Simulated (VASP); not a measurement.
## TlSn under changes of volume

One of the cells (29.154 Å³/atom); the others are scaled copies at fixed shape and fractional positions:

```
Tl Sn
1.0
     3.63867    0.00000    0.00000
     0.00000    3.63867    0.00000
     0.00000    0.00000    4.40397
Tl Sn
1 1
Direct
  0.00000 0.00000 0.00000
  0.50000 0.50000 0.50000
```

```yaml
Program: VASP 6.6.1
Functional: r2SCAN
Potentials_or_basis: VASP PAW PBE potentials, release 64 (Tl_d, Sn_d)
Cutoff: 520 eV
k_mesh: 7 × 7 × 6
Occupations: fermi-dirac, width 0.05 eV
Spin: no spin polarisation
```

```csv
volume (Å³/atom),energy over the lowest point (meV/atom),pressure (GPa)
26.868,15.48,3.1
27.439,6.61,1.9
28.011,1.42,1.0
29.154,0.00,-0.6
29.726,3.07,-1.3
30.297,?,?
```

Q: What does the run at 30.297 Å³/atom give?

A: Energy over the lowest point 8.39 meV/atom; pressure -1.9 GPa.

Worked out: A Birch-Murnaghan fit of order 3 (a polynomial in V^(-2/3)) to the other rows has its minimum at 28.72 Å³/atom with B0 = V·E''(V) = 37 GPa and B' = 6.1 at fixed shape and positions, which overstates the stiffness. It gives 8.17 meV/atom at 30.297 Å³/atom, against the run's 8.39, and -dE/dV = -1.7 GPa, against -1.9.

Energies are extrapolated to zero smearing.

Caveats: the PAW data sets were made with another functional, which shifts forces and pressure a little.

Cost: 6 timed runs behind this (r2SCAN equation of state; inputs of 2 atoms) took 75 s to 2 min of wall time each (median 1.7 min), on one MPI rank of Intel Xeon Platinum 8488C (Sapphire Rapids). Launch command: `mpirun -np 1 vasp_std > vasp.out`. The hosts were shared, so the times are rough.
